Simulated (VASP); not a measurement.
# CdAu (P-6m2) in VASP: single point with PBEsol

Aim: the single point of CdAu with PBEsol.

All numbers are computed with VASP 6.6.1; they aren't measurements. Logs are shortened: lines on timing, memory, paths and dates and some standing lists are left out, and cuts for length are marked.

## (1) The cell of the first run

Symmetry: P-6m2, No. 187, hexagonal system. Conventional cell: a = 3.054 Å, b = 3.054 Å, c = 4.544 Å, α = 90.00°, β = 90.00°, γ = 120.00°. Cd (site symmetry -6m2) has 6 Au at 2.88 Å and 6 Cd at 3.05 Å within 3.8 Å. Au (site symmetry -6m2) has 6 Cd at 2.88 Å and 6 Au at 3.05 Å within 3.8 Å.

## (2) Single point, PBEsol

File INCAR:

```
SYSTEM = CdAu
PREC = Accurate
ENCUT = 630
EDIFF = 1E-6
ISMEAR = -1
SIGMA = 0.05
LREAL = .False.
LASPH = .True.
NELM = 120
ALGO = Normal
ISIF = 2
LWAVE = .False.
LCHARG = .True.
GGA = PS
LELF = .True.
LVHAR = .True.
NBANDS = 26
GGA_COMPAT = .False.
```

File KPOINTS:

```
Automatic mesh
0
Gamma
  10 10 6
  0 0 0
```

File POSCAR:

```
CdAu
1.0
    3.0538676985      0.0000000000      0.0000000000
   -1.5269338493      2.6447270067      0.0000000000
    0.0000000000      0.0000000000      4.5441229551
Cd Au
1 1
Direct
    0.0000000000      0.0000000000      0.0000000000
    0.3333333333      0.6666666667      0.5000000000
```

Potentials or basis: VASP PAW PBE potentials, release 64 (Cd_sv_GW, Au_sv_GW).

On the command line:

```
$ cat potpaw_PBE.64/Cd_sv_GW/POTCAR potpaw_PBE.64/Au_sv_GW/POTCAR > POTCAR
$ mpirun -np 1 vasp_std > vasp.out
```

OUTCAR:

```text
SYSTEM = CdAu
   PREC = Accurate
   ENCUT = 630
   EDIFF = 1E-6
   ISMEAR = -1
   LREAL = .False.
   LASPH = .True.
   NELM = 120
   ISIF = 2
   GGA = PS

 ion  position               nearest neighbor table
   1  0.000  0.000  0.000-   2 2.88   2 2.88   2 2.88   2 2.88   2 2.88   2 2.88
   2  0.333  0.667  0.500-   1 2.88   1 2.88   1 2.88   1 2.88   1 2.88   1 2.88

  LATTYP: Found a hexagonal cell.
 ALAT       =     3.0538676985
 C/A-ratio  =     1.4879894625

  Lattice vectors:

 A1 = (   3.0538676985,   0.0000000000,   0.0000000000)
 A2 = (  -1.5269338493,   2.6447270067,   0.0000000000)
 A3 = (   0.0000000000,   0.0000000000,   4.5441229551)

Analysis of symmetry for initial positions (statically):
=====================================================================
 Subroutine PRICEL returns:
 Original cell was already a primitive cell.

 Routine SETGRP: Setting up the symmetry group for a
 hexagonal supercell.

 Subroutine GETGRP returns: Found 12 space group operations
 (whereof 12 operations were pure point group operations)
 out of a pool of 24 trial point group operations.

The static configuration has the point symmetry D_3h.

Analysis of symmetry for dynamics (positions and initial velocities):
=====================================================================
 Subroutine PRICEL returns:
 Original cell was already a primitive cell.

 Routine SETGRP: Setting up the symmetry group for a
 hexagonal supercell.

 Subroutine GETGRP returns: Found 12 space group operations
 (whereof 12 operations were pure point group operations)
 out of a pool of 24 trial point group operations.

The dynamic configuration has the point symmetry D_3h.

 Subroutine INISYM returns: Found 12 space group operations
 (whereof 12 operations are pure point group operations),
 and found     1 'primitive' translations

----------------------------------------------------------------------------------------

                                     Primitive cell

  volume of cell :      36.7013

  direct lattice vectors                    reciprocal lattice vectors
     3.053867698  0.000000000  0.000000000     0.327453609  0.189055429  0.000000000
    -1.526933849  2.644727007  0.000000000     0.000000000  0.378110859  0.000000000
     0.000000000  0.000000000  4.544122955     0.000000000  0.000000000  0.220064468

  length of vectors
     3.053867698  3.053867699  4.544122955     0.378110859  0.378110859  0.220064468

  position of ions in fractional coordinates (direct lattice)
     0.000000000  0.000000000  0.000000000
     0.333333333  0.666666667  0.500000000

  ion indices of the primitive-cell ions
   primitive index   ion index
                 1           1
                 2           2

----------------------------------------------------------------------------------------

 KPOINTS: Automatic mesh

Automatic generation of k-mesh.
 Grid dimensions read from file:
 generate k-points for:   10   10    6

 Generating k-lattice:

  Cartesian coordinates                     Fractional coordinates (reciprocal lattice)
     0.032745361  0.018905543  0.000000000     0.100000000  0.000000000  0.000000000
     0.000000000  0.037811086  0.000000000     0.000000000  0.100000000  0.000000000
     0.000000000  0.000000000  0.036677411     0.000000000  0.000000000  0.166666667

  Length of vectors
     0.037811086  0.037811086  0.036677411

  Shift w.r.t. Gamma in fractional coordinates (k-lattice)
     0.000000000  0.000000000  0.000000000

 Subroutine IBZKPT returns following result:
 ===========================================

 Found     56 irreducible k-points:

 Following reciprocal coordinates:
            Coordinates               Weight
  0.000000  0.000000  0.000000      1.000000
  0.100000  0.000000  0.000000      6.000000
  0.200000  0.000000  0.000000      6.000000
  0.300000 -0.000000  0.000000      6.000000
  0.400000  0.000000  0.000000      6.000000
  0.500000  0.000000  0.000000      3.000000
[... 16 lines left out ...]
  0.300000  0.100000  0.166667     24.000000
  0.400000  0.100000  0.166667     24.000000
 [... further k-points ...]
   k-points           NKPTS =     56   k-points in BZ     NKDIM =     56   number of bands    NBANDS=     26
   number of dos      NEDOS =    301   number of ions     NIONS =      2
   total plane-waves  NPLWV =  31360
   dimension x,y,z NGX =    28 NGY =   28 NGZ =   40
   dimension x,y,z NGXF=    56 NGYF=   56 NGZF=   80
   ions per type =               1   1
   NGX,Y,Z   is equivalent  to a cutoff of  15.24, 15.24, 14.63 a.u.
   NGXF,Y,Z  is equivalent  to a cutoff of  30.49, 30.49, 29.27 a.u.
 SYSTEM =  CdAu
   PREC   = accura    normal or accurate (medium, high low for compatibility)
   ISTART =      0    job   : 0-new  1-cont  2-samecut
   ICHARG =      2    charge: 1-file 2-atom 10-const
   ISPIN  =      1    spin polarized calculation?
   LNONCOLLINEAR =      F non collinear calculations
   LSORBIT =      F    spin-orbit coupling
   LASPH  =      T    aspherical Exc in radial PAW
   ENCUT  =  630.0 eV  46.30 Ry    6.80 a.u.   6.25  6.25  9.30*2*pi/ulx,y,z
   NELM   =    120;   NELMIN=  2; NELMDL= -5     # of ELM steps
   EDIFF  = 0.1E-05   stopping-criterion for ELM
   LREAL  =      F    real-space projection
[... 7 lines left out ...]
   TEBEG  =    0.0;   TEEND  =   0.0 temperature during run
   PSTRESS=    0.0 pullay stress
   NELECT =      39.0000    total number of electrons
   NUPDOWN=      -1.0000    fix difference up-down
   EMIN   =  10.00;   EMAX   =-10.00  energy-range for DOS
   EFERMI =   0.00;   METHOD = LEGACY
   ISMEAR =    -1;   SIGMA  =   0.05  broadening in eV -4-tet -1-fermi 0-gaus
   EFERMI_NEDOS =   21; number of points for ismear=-14 and -15
   IALGO  =     38    algorithm
   IMIX   =      4    mixing-type and parameters
     AMIX     =   0.40;   BMIX     =  1.00
     AMIX_MAG =   1.60;   BMIX_MAG =  1.00
  volume/ion in A,a.u.               =      18.35       123.84
  Fermi-wavevector in a.u.,A,eV,Ry     =   1.670588  3.156953 37.972007  2.790864
  Thomas-Fermi vector in A             =   2.756059
   LORBIT       =      0    0 simple, 1 ext, 2 COOP (PROOUT), +10 PAW based schemes
   GGA     = PS    functional components
   LHFCALC =     F    Hartree Fock is set to
   AEXX    =    0.0000 exact exchange contribution
   IVDW    =     0    specifies the selected vdW correction
   LEPSILON=     F    determine dielectric tensor
   LRPA    =     F    only Hartree local field effects (RPA)
 non-spin polarized calculation
  energy-cutoff  :      630.00
  volume of cell :       36.70
 maximum number of plane-waves:      1350
 NGX is ok and might be reduce to    28
   NGX = 13   NGY = 13   NGZ = 19

 number of electron      38.9999993 magnetization

 Free energy of the ion-electron system (eV)
  ---------------------------------------------------
  ext. energy  EPLUGINS =         0.00000000
  ---------------------------------------------------
  free energy    TOTEN  =        -4.83428216 eV

  energy without entropy =       -4.82813440  energy(sigma->0) =       -4.83120828

 E-fermi :   7.8081     XC(G=0): -12.7259

 val. band max:        7.7871266685   @ k =   0.2000   0.1000   0.1667
 cond. band min:       7.8681851026   @ k =   0.4000   0.1000   0.3333
 fundamental gap:      0.0810584340
 Fermi energy:         7.8081266349

 k-point     1 :       0.0000    0.0000    0.0000
  band No.  band energies     occupation
      1     -98.0716      2.00000
      2     -94.9312      2.00000
      3     -56.0012      2.00000
      4     -56.0012      2.00000
      5     -55.9787      2.00000
      6     -49.4180      2.00000
[... 18 lines left out ...]
     25      23.3059      0.00000
     26      24.6085      0.00000

 k-point     2 :       0.1000    0.0000    0.0000
  band No.  band energies     occupation
      1     -98.0714      2.00000
      2     -94.9310      2.00000
      3     -56.0049      2.00000
      4     -56.0022      2.00000
      5     -55.9783      2.00000
      6     -49.4172      2.00000
[... 18 lines left out ...]
     25      23.9446      0.00000
     26      24.7668      0.00000

 k-point     3 :       0.2000    0.0000    0.0000
  band No.  band energies     occupation
      1     -98.0706      2.00000
      2     -94.9303      2.00000
      3     -56.0145      2.00000
      4     -56.0047      2.00000
      5     -55.9771      2.00000
      6     -49.4150      2.00000
[... 18 lines left out ...]
     25      22.5715      0.00000
     26      23.5262      0.00000

 k-point     4 :       0.3000   -0.0000    0.0000
  band No.  band energies     occupation
      1     -98.0696      2.00000
      2     -94.9294      2.00000
      3     -56.0263      2.00000
      4     -56.0078      2.00000
      5     -55.9757      2.00000
      6     -49.4124      2.00000
[... 18 lines left out ...]
     25      20.4056      0.00000
     26      21.5574      0.00000

 k-point     5 :       0.4000    0.0000    0.0000
  band No.  band energies     occupation
      1     -98.0688      2.00000
      2     -94.9287      2.00000
      3     -56.0359      2.00000
      4     -56.0104      2.00000
      5     -55.9746      2.00000
      6     -49.4103      2.00000
[... 18 lines left out ...]
     25      18.4129      0.00000
     26      21.7204      0.00000

 k-point     6 :       0.5000    0.0000    0.0000
  band No.  band energies     occupation
      1     -98.0686      2.00000
      2     -94.9284      2.00000
      3     -56.0396      2.00000
      4     -56.0113      2.00000
      5     -55.9742      2.00000
      6     -49.4095      2.00000
[... 427 lines left out ...]
 k-point    21 :       0.1000    0.1000    0.1667
  band No.  band energies     occupation
      1     -98.0708      2.00000
      2     -94.9305      2.00000
      3     -56.0112      2.00000
      4     -56.0042      2.00000
      5     -55.9774      2.00000
      6     -49.4159      2.00000
[... 18 lines left out ...]
     25      22.1684      0.00000
     26      23.1938      0.00000

 k-point    22 :       0.2000    0.1000    0.1667
  band No.  band energies     occupation
      1     -98.0700      2.00000
      2     -94.9297      2.00000
      3     -56.0214      2.00000
      4     -56.0076      2.00000
      5     -55.9762      2.00000
      6     -49.4134      2.00000
[... 18 lines left out ...]
     25      21.2857      0.00000
     26      23.0322      0.00000

 k-point    23 :       0.3000    0.1000    0.1667
  band No.  band energies     occupation
      1     -98.0691      2.00000
      2     -94.9289      2.00000
      3     -56.0314      2.00000
      4     -56.0111      2.00000
      5     -55.9749      2.00000
      6     -49.4110      2.00000
[... 18 lines left out ...]
     25      20.2859      0.00000
     26      21.5050      0.00000

 k-point    24 :       0.4000    0.1000    0.1667
  band No.  band energies     occupation
      1     -98.0685      2.00000
      2     -94.9284      2.00000
      3     -56.0377      2.00000
      4     -56.0133      2.00000
      5     -55.9742      2.00000
      6     -49.4094      2.00000
[... 18 lines left out ...]
     25      18.9569      0.00000
     26      20.0017      0.00000

 [... further k-points ...]

------------------------ aborting loop because EDIFF is reached ----------------------------------------

  FORCE on cell =-STRESS in cart. coord.  units (eV):
  Direction    XX          YY          ZZ          XY          YZ          ZX
  --------------------------------------------------------------------------------------
  -------------------------------------------------------------------------------------
  Total       -0.0247838     -0.0247838     -0.0307611      0.0000000     -0.0000000     -0.0000000
  in kB       -1.0819249     -1.0819249     -1.3428603      0.0000000     -0.0000000     -0.0000000
  external PRESSURE =      -1.1689034 kB  Pullay stress =       0.0000000 kB

 VOLUME and BASIS-vectors are now :
 -----------------------------------------------------------------------------
  energy-cutoff  :      630.00
  volume of cell :       36.70
      direct lattice vectors                 reciprocal lattice vectors
     3.053867698  0.000000000  0.000000000     0.327453609  0.189055429  0.000000000
    -1.526933849  2.644727007  0.000000000     0.000000000  0.378110859  0.000000000
     0.000000000  0.000000000  4.544122955     0.000000000  0.000000000  0.220064468

 POSITION                                       TOTAL-FORCE (eV/Angst)
 -----------------------------------------------------------------------------------
      0.00000      0.00000      0.00000        -0.000000      0.000000      0.000000
     -0.00000      1.76315      2.27206         0.000000     -0.000000      0.000000
 -----------------------------------------------------------------------------------
    total drift:                                0.000001     -0.000000     -0.000000

  FREE ENERGIE OF THE ION-ELECTRON SYSTEM (eV)
  ---------------------------------------------------
  free  energy   TOTEN  =        -4.8342821571 eV

  energy  without entropy=       -4.8281344018  energy(sigma->0) =       -4.83120828
```

Run time: 71 s. Hardware: 1 thread of Intel Xeon Platinum 8259CL at 2.50GHz (Skylake/Cascade Lake), shared host; peak memory 0.25 GiB.

What came out:

```yaml
Free_energy: -4.8343 eV
Pressure: -0.1 GPa
Band_gap_on_the_k_mesh: zero (an odd number of electrons rules out a gap without spin polarisation)
```

Levels at points of the mesh, in eV from the Fermi level:
```tsv
k point	band 16	band 17	band 18	band 19	band 20	band 21	band 22	band 23	band 24	band 25
(0.00, 0.00, 0.00)	-4.40	-4.40	-3.38	-3.38	-1.18	2.23	13.15	14.05	14.05	15.50
(0.50, 0.00, 0.00)	-4.83	-3.49	-2.48	-2.25	-0.34	5.24	5.57	6.74	7.39	9.52
(0.00, 0.00, 0.50)	-4.84	-4.27	-4.27	-3.42	-3.42	10.42	11.48	13.40	13.42	14.54
(0.50, 0.00, 0.50)	-3.93	-3.65	-2.47	-1.47	-0.48	1.69	2.14	10.47	11.09	12.41
```

Caveat: the PAW data sets were made with another functional, which shifts forces and pressure a little; spin-orbit coupling is left out, which moves the levels of the heavy elements.

The gap in the log of VASP goes by the Fermi energy; the results here count the filled bands.